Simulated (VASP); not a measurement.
# Be32C15 (a cell with a defect) in VASP: single point with PBE

Aim: the single point of Be32C15 (a cell with a defect) with PBE.

All numbers are computed with VASP 6.6.1; they aren't measurements. Logs are shortened: lines on timing, memory, paths and dates and some standing lists are left out, and cuts for length are marked.

### Step 1. The cell of the first run

The cell holds a defect, 47 atoms: a = 7.497 Å, b = 7.497 Å, c = 7.497 Å, α = 109.47°, β = 109.47°, γ = 109.47°.

### Step 2. Single point, PBE

File INCAR:

```
  PREC = Accurate
  ENCUT = 520
  EDIFF = 1E-6
  ISMEAR = -1
  SIGMA = 0.01
  LREAL = Auto
  LASPH = T
  NELM = 60
  ALGO = Normal
  ISIF = 2
  LWAVE = F
  LCHARG = F
  GGA = PE
  NBANDS = 91
```

File KPOINTS:

```
Automatic mesh
0
Gamma
  2 2 2
```

File POSCAR:

```
Be32C15
1.0
   -4.3283941192      4.3283941192      4.3283941192
    4.3283941192     -4.3283941192      4.3283941192
    4.3283941192      4.3283941192     -4.3283941192
Be C
32 15
Direct
   -0.0036769899     -0.0071135828      0.2452132067
    0.0034472404      0.2483804988     -0.0026887194
   -0.0050471521      0.4923549982      0.7448433791
    0.0020476403      0.7473419980      0.4964458623
    0.2385623922     -0.0100363564     -0.0116729271
    0.2475075049      0.2482729253      0.7531064058
    0.2517895237      0.5036548104      0.5006137076
    0.2475864157      0.7492503225      0.2527054613
    0.4953701714     -0.0070763604      0.7462164564
    0.5015376736      0.2483320556      0.5097432985
    0.4968510950      0.5067057584      0.2467059715
    0.5030387158      0.7493513189     -0.0025297661
    0.7509529148      0.0041578827      0.5007254993
    0.7599069213      0.2482586277      0.2513195940
    0.7508410806      0.5036372069      0.0015796143
    0.7466932301      0.7473460740      0.7517762206
    0.0034383037      0.0042019179      0.7531378940
   -0.0049265283      0.2482421635      0.5007007111
    0.0020364976      0.5036552896      0.2527515573
   -0.0035930603      0.7492309343      0.0015449722
    0.2475540885     -0.0070667187      0.4964341286
    0.2385328144      0.2483355665      0.2467282493
    0.2474597682      0.4924252825     -0.0027388100
    0.2517497753      0.7492884183      0.7462899472
    0.5015816843     -0.0100711615      0.2513300646
    0.4968625654      0.2482739965     -0.0116811553
    0.5031090120      0.5037511263      0.7518683690
    0.4953578557      0.7472779623      0.5005477253
    0.7466427132     -0.0069921707     -0.0025937852
    0.7509307904      0.2483176727      0.7449138465
    0.7598738938      0.5066784404      0.5097116591
    0.7508376060      0.7473639588      0.2452984195
    0.0051382278      0.0023796010      0.0008482535
   -0.0007944126      0.2483018474      0.7489928698
   -0.0067212233      0.4942140948      0.4971714132
   -0.0007978173      0.7482771889      0.2489779041
    0.2510193551      0.0023343188      0.7548447383
    0.2533090758      0.2483351257      0.4949480784
    0.2510189150      0.4942622716      0.2467740048
    0.2533326178      0.7564918597      0.0030850436
    0.5014424673      0.0023853045      0.4971564148
    0.4969693979      0.4942251559      0.0008551341
    0.4992144523      0.7483132289      0.7490092712
    0.7474105595      0.0023443638      0.2512535932
    0.7450940320      0.2482506474      0.0030642083
    0.7473972247      0.4942486580      0.7431471292
    0.7451075951      0.7401316578      0.4949394742
```

Potentials or basis: VASP PAW PBE potentials, release 64 (Be, C).

Started as:

```console
> cat potpaw_PBE.64/Be/POTCAR potpaw_PBE.64/C/POTCAR > POTCAR
> mpirun -np 1 vasp_std > vasp.out
```

OUTCAR:

```text
PREC = Accurate
   ENCUT = 520
   EDIFF = 1E-6
   ISMEAR = -1
   LREAL = Auto
   LASPH = T
   NELM = 60
   ISIF = 2
   GGA = PE

 ion  position               nearest neighbor table
   1  0.996  0.993  0.245-  36 1.85  33 1.88  38 1.91  44 1.91  20 2.11  32 2.13  22 2.15  29 2.15
                            21 2.17  18 2.22
   2  0.003  0.248  0.997-  34 1.85  39 1.86  33 1.86  45 1.95  22 2.10  23 2.11  17 2.11  30 2.19
                            19 2.22  29 2.22
   3  0.995  0.492  0.745-  34 1.85  46 1.86  35 1.86  40 1.95  31 2.10  30 2.11  18 2.11  23 2.19
                            20 2.22  24 2.22
   4  0.002  0.747  0.496-  36 1.85  35 1.88  47 1.91  37 1.91  19 2.11  21 2.13  31 2.15  24 2.15
                            32 2.17  17 2.22
   5  0.239  0.990  0.988-  33 1.81  37 1.81  40 1.83  17 2.10  24 2.15  20 2.15  26 2.24  22 2.24
                            25 2.28
   6  0.248  0.248  0.753-  34 1.85  37 1.86  42 1.86  38 1.95  26 2.10  17 2.11  23 2.11  18 2.19
                            21 2.22  27 2.22
   7  0.252  0.504  0.501-  43 1.85  39 1.88  38 1.90  35 1.91  28 2.11  24 2.13  22 2.15  19 2.15
                            27 2.17  18 2.22
   8  0.248  0.749  0.253-  36 1.85  41 1.88  40 1.90  39 1.91  21 2.11  19 2.13  25 2.15  28 2.15
                            20 2.17  23 2.22
   9  0.495  0.993  0.746-  43 1.85  37 1.88  45 1.90  41 1.91  24 2.11  28 2.13  26 2.15  21 2.15
                            29 2.17  30 2.22
  10  0.502  0.248  0.510-  41 1.81  46 1.81  38 1.83  30 2.10  27 2.15  21 2.15  31 2.24  25 2.24
                            22 2.28
  11  0.497  0.507  0.247-  39 1.81  42 1.81  47 1.83  23 2.10  28 2.15  32 2.15  22 2.24  26 2.24
                            31 2.28
[... 66 lines left out ...]
  45  0.745  0.248  0.003-  14 1.83  26 1.83  29 1.90   9 1.90  15 1.90  19 1.90  30 1.95   2 1.95

  46  0.747  0.494  0.743-  10 1.81  31 1.81   3 1.86  30 1.86  27 1.88  16 1.88  20 1.91  15 1.91

  47  0.745  0.740  0.495-  31 1.83  11 1.83  16 1.90  32 1.90  28 1.90   4 1.91  13 1.95  17 1.95

  LATTYP: Found a body centered cubic cell.
 ALAT       =     8.6567882384

  Lattice vectors:

 A1 = (  -4.3283941192,   4.3283941192,   4.3283941192)
 A2 = (   4.3283941192,  -4.3283941192,   4.3283941192)
 A3 = (   4.3283941192,   4.3283941192,  -4.3283941192)

Analysis of symmetry for initial positions (statically):
=====================================================================
 Subroutine PRICEL returns:
 Original cell was already a primitive cell.

 Routine SETGRP: Setting up the symmetry group for a
 body centered cubic supercell.

 Subroutine GETGRP returns: Found  1 space group operations
 (whereof  1 operations were pure point group operations)
 out of a pool of 48 trial point group operations.

The static configuration has the point symmetry C_1 .

Analysis of symmetry for dynamics (positions and initial velocities):
=====================================================================
 Subroutine PRICEL returns:
 Original cell was already a primitive cell.

 Routine SETGRP: Setting up the symmetry group for a
 body centered cubic supercell.

 Subroutine GETGRP returns: Found  1 space group operations
 (whereof  1 operations were pure point group operations)
 out of a pool of 48 trial point group operations.

The dynamic configuration has the point symmetry C_1 .

 Subroutine INISYM returns: Found  1 space group operations
 (whereof  1 operations are pure point group operations),
 and found     1 'primitive' translations

----------------------------------------------------------------------------------------

                                     Primitive cell

  volume of cell :     324.3698

  direct lattice vectors                    reciprocal lattice vectors
    -4.328394119  4.328394119  4.328394119     0.000000000  0.115516283  0.115516283
     4.328394119 -4.328394119  4.328394119     0.115516283  0.000000000  0.115516283
     4.328394119  4.328394119 -4.328394119     0.115516283  0.115516283  0.000000000

  length of vectors
     7.496998530  7.496998530  7.496998530     0.163364694  0.163364694  0.163364694

  position of ions in fractional coordinates (direct lattice)
     0.996323010  0.992886417  0.245213207
     0.003447240  0.248380499  0.997311281
     0.994952848  0.492354998  0.744843379
     0.002047640  0.747341998  0.496445862
     0.238562392  0.989963644  0.988327073
     0.247507505  0.248272925  0.753106406
[... 39 lines left out ...]
     0.747397225  0.494248658  0.743147129
     0.745107595  0.740131658  0.494939474

  ion indices of the primitive-cell ions
   primitive index   ion index
                 1           1
                 2           2
                 3           3
                 4           4
                 5           5
                 6           6
[... 39 lines left out ...]
                46          46
                47          47

----------------------------------------------------------------------------------------

 KPOINTS: Automatic mesh

Automatic generation of k-mesh.
 Grid dimensions read from file:
 generate k-points for:    2    2    2

 Generating k-lattice:

  Cartesian coordinates                     Fractional coordinates (reciprocal lattice)
     0.000000000  0.057758141  0.057758141     0.500000000  0.000000000  0.000000000
     0.057758141  0.000000000  0.057758141     0.000000000  0.500000000  0.000000000
     0.057758141  0.057758141  0.000000000     0.000000000  0.000000000  0.500000000

  Length of vectors
     0.081682347  0.081682347  0.081682347

  Shift w.r.t. Gamma in fractional coordinates (k-lattice)
     0.000000000  0.000000000  0.000000000

 Subroutine IBZKPT returns following result:
 ===========================================

 Found      8 irreducible k-points:

 Following reciprocal coordinates:
            Coordinates               Weight
  0.000000  0.000000  0.000000      1.000000
  0.500000  0.000000  0.000000      1.000000
  0.000000  0.500000  0.000000      1.000000
  0.000000  0.000000  0.500000      1.000000
  0.500000  0.000000  0.500000      1.000000
  0.500000  0.500000  0.000000      1.000000
  0.000000  0.500000  0.500000      1.000000
  0.500000  0.500000  0.500000      1.000000
   k-points           NKPTS =      8   k-points in BZ     NKDIM =      8   number of bands    NBANDS=     91
   number of dos      NEDOS =    301   number of ions     NIONS =     47
   total plane-waves  NPLWV = 175616
   dimension x,y,z NGX =    56 NGY =   56 NGZ =   56
   dimension x,y,z NGXF=   112 NGYF=  112 NGZF=  112
   ions per type =              32  15
   NGX,Y,Z   is equivalent  to a cutoff of  12.42, 12.42, 12.42 a.u.
   NGXF,Y,Z  is equivalent  to a cutoff of  24.84, 24.84, 24.84 a.u.
 SYSTEM =  unknown system
   PREC   = accura    normal or accurate (medium, high low for compatibility)
   ISTART =      0    job   : 0-new  1-cont  2-samecut
   ICHARG =      2    charge: 1-file 2-atom 10-const
   ISPIN  =      1    spin polarized calculation?
   LNONCOLLINEAR =      F non collinear calculations
   LSORBIT =      F    spin-orbit coupling
   LASPH  =      T    aspherical Exc in radial PAW
   ENCUT  =  520.0 eV  38.22 Ry    6.18 a.u.  13.94 13.94 13.94*2*pi/ulx,y,z
   NELM   =     60;   NELMIN=  2; NELMDL= -5     # of ELM steps
   EDIFF  = 0.1E-05   stopping-criterion for ELM
   LREAL  =      T    real-space projection
   EDIFFG = 0.1E-04   stopping-criterion for IOM
   NSW    =      0    number of steps for IOM
   IBRION =     -1    ionic relax: 0-MD 1-quasi-New 2-CG
   NFREE  =      0    steps in history (QN), initial steepest desc. (CG)
   ISIF   =      2    stress and relaxation
   ISYM   =      2    0-nonsym 1-usesym 2-fastsym
   POTIM  = 0.5000    time-step for ionic-motion
   TEBEG  =    0.0;   TEEND  =   0.0 temperature during run
   PSTRESS=    0.0 pullay stress
   NELECT =     124.0000    total number of electrons
   NUPDOWN=      -1.0000    fix difference up-down
   EMIN   =  10.00;   EMAX   =-10.00  energy-range for DOS
   EFERMI =   0.00;   METHOD = LEGACY
   ISMEAR =    -1;   SIGMA  =   0.01  broadening in eV -4-tet -1-fermi 0-gaus
   EFERMI_NEDOS =   21; number of points for ismear=-14 and -15
   IALGO  =     38    algorithm
   IMIX   =      4    mixing-type and parameters
     AMIX     =   0.40;   BMIX     =  1.00
     AMIX_MAG =   1.60;   BMIX_MAG =  1.00
  volume/ion in A,a.u.               =       6.90        46.57
  Fermi-wavevector in a.u.,A,eV,Ry     =   1.188143  2.245264 19.207114  1.411683
  Thomas-Fermi vector in A             =   2.324279
   LORBIT       =      0    0 simple, 1 ext, 2 COOP (PROOUT), +10 PAW based schemes
   GGA     = PE    functional components
   LHFCALC =     F    Hartree Fock is set to
   AEXX    =    0.0000 exact exchange contribution
   IVDW    =     0    specifies the selected vdW correction
   LEPSILON=     F    determine dielectric tensor
   LRPA    =     F    only Hartree local field effects (RPA)
 non-spin polarized calculation
  energy-cutoff  :      520.00
  volume of cell :      324.37
 maximum number of plane-waves:      8776
 NGX is ok and might be reduce to    56
   NGX = 27   NGY = 27   NGZ = 27

 number of electron     124.0000001 magnetization

 Free energy of the ion-electron system (eV)
  ---------------------------------------------------
  ext. energy  EPLUGINS =         0.00000000
  ---------------------------------------------------
  free energy    TOTEN  =      -265.08494007 eV

  energy without entropy =     -265.08493427  energy(sigma->0) =     -265.08493717

 E-fermi :   9.0983     XC(G=0): -11.3456

 val. band max:        9.0000461048   @ k =   0.0000   0.5000   0.0000
 cond. band min:       9.1966134057   @ k =   0.5000   0.0000   0.5000
 fundamental gap:      0.1965673009
 Fermi energy:         9.0982970106

 k-point     1 :       0.0000    0.0000    0.0000
  band No.  band energies     occupation
      1      -7.4957      2.00000
      2      -5.4061      2.00000
      3      -5.3947      2.00000
      4      -5.2661      2.00000
      5      -5.2319      2.00000
      6      -5.2271      2.00000
[... 605 lines left out ...]
     73      12.2175      0.00000
     74      12.3493      0.00000
 [bands above 74 left out]

------------------------ aborting loop because EDIFF is reached ----------------------------------------

  FORCE on cell =-STRESS in cart. coord.  units (eV):
  Direction    XX          YY          ZZ          XY          YZ          ZX
  --------------------------------------------------------------------------------------
  -------------------------------------------------------------------------------------
  Total        1.8407471      4.8657367      1.7971881     -0.0027997     -0.0004430     -0.0022480
  in kB        9.0921026     24.0335983      8.8769493     -0.0138287     -0.0021879     -0.0111038
  external PRESSURE =      14.0008834 kB  Pullay stress =       0.0000000 kB

 VOLUME and BASIS-vectors are now :
 -----------------------------------------------------------------------------
  energy-cutoff  :      520.00
  volume of cell :      324.37
      direct lattice vectors                 reciprocal lattice vectors
    -4.328394119  4.328394119  4.328394119     0.000000000  0.115516283  0.115516283
     4.328394119 -4.328394119  4.328394119     0.115516283  0.000000000  0.115516283
     4.328394119  4.328394119 -4.328394119     0.115516283  0.115516283  0.000000000

 POSITION                                       TOTAL-FORCE (eV/Angst)
 -----------------------------------------------------------------------------------
      1.04650      1.07625      7.54870         0.636084      0.190197      0.400487
      5.37692      3.25659     -3.22675         0.592919     -0.438268     -0.606862
      1.04853      5.39942      3.21368         0.592402      0.438769      0.606224
      5.37474     -1.07711      1.09484         0.637665     -0.190066     -0.400298
      7.53023      1.02551      1.03968         0.076223      0.544207      0.071264
      3.26305      3.25643     -1.11381        -0.592918     -0.438200      0.602318
[... 39 lines left out ...]
      2.12091      4.31236      2.15770         0.753825      0.357280      0.001224
      2.12076      2.16383      4.28641         0.542858     -0.000501      0.549930
 -----------------------------------------------------------------------------------
    total drift:                                0.033471      0.002452      0.026532

  FREE ENERGIE OF THE ION-ELECTRON SYSTEM (eV)
  ---------------------------------------------------
  free  energy   TOTEN  =      -265.0849400735 eV

  energy  without entropy=     -265.0849342667  energy(sigma->0) =     -265.08493717
```

Run time: 7.7 min. Hardware: 1 thread of Intel Xeon 6975P-C (Granite Rapids), shared host; peak memory 0.47 GiB.

Results:

- Free energy: -265.0849 eV
- Pressure: 1.4 GPa
- Largest force: 0.955 eV/Å
- Band gap on the k mesh: zero (bands 62 and 63 overlap by 0.52 eV)

Forces on the atoms (eV/Å):
```
Be   0.636  0.190  0.400
Be   0.593 -0.438 -0.607
Be   0.592  0.439  0.606
Be   0.638 -0.190 -0.400
Be   0.076  0.544  0.071
Be  -0.593 -0.438  0.602
Be  -0.389  0.190 -0.645
Be  -0.637 -0.188  0.397
Be   0.387  0.190  0.645
Be  -0.079 -0.544  0.072
Be  -0.079  0.545 -0.073
Be   0.387 -0.190 -0.646
Be  -0.594  0.438 -0.603
Be   0.077 -0.545 -0.073
Be  -0.636  0.188 -0.398
Be  -0.388 -0.191  0.642
Be  -0.594 -0.439 -0.606
Be  -0.593  0.437  0.602
Be  -0.638 -0.189 -0.399
Be  -0.638  0.189  0.398
Be   0.634 -0.188  0.399
Be  -0.078  0.544  0.072
Be   0.594 -0.437  0.604
Be   0.385  0.189 -0.643
Be   0.078 -0.545  0.072
Be   0.076  0.544 -0.073
Be  -0.391 -0.193 -0.648
Be  -0.389  0.192  0.646
Be   0.386 -0.188  0.642
Be   0.591  0.437 -0.603
Be  -0.079 -0.545 -0.073
Be   0.635  0.188 -0.399
C    0.003 -0.361 -0.761
C    0.014  0.004  0.009
C    0.000  0.358  0.756
C    0.016  0.002  0.009
C   -0.762 -0.357  0.003
C    0.544  0.001 -0.548
C    0.752 -0.359  0.001
C   -0.548 -0.001 -0.553
C    0.003  0.362 -0.765
C    0.000 -0.358  0.756
C    0.015  0.002  0.009
C   -0.764  0.358  0.004
C   -0.544  0.000  0.549
C    0.754  0.357  0.001
C    0.543 -0.001  0.550
```

Stress tensor (GPa, compression positive):
```
0.91 0.00 0.00
0.00 2.40 0.00
0.00 0.00 0.89
```

Caveat: the k points lie up to 0.51 Å⁻¹ apart, too coarse for converged energies and pressures of a metal.

The gap in the log of VASP goes by the Fermi energy; the results here count the filled bands.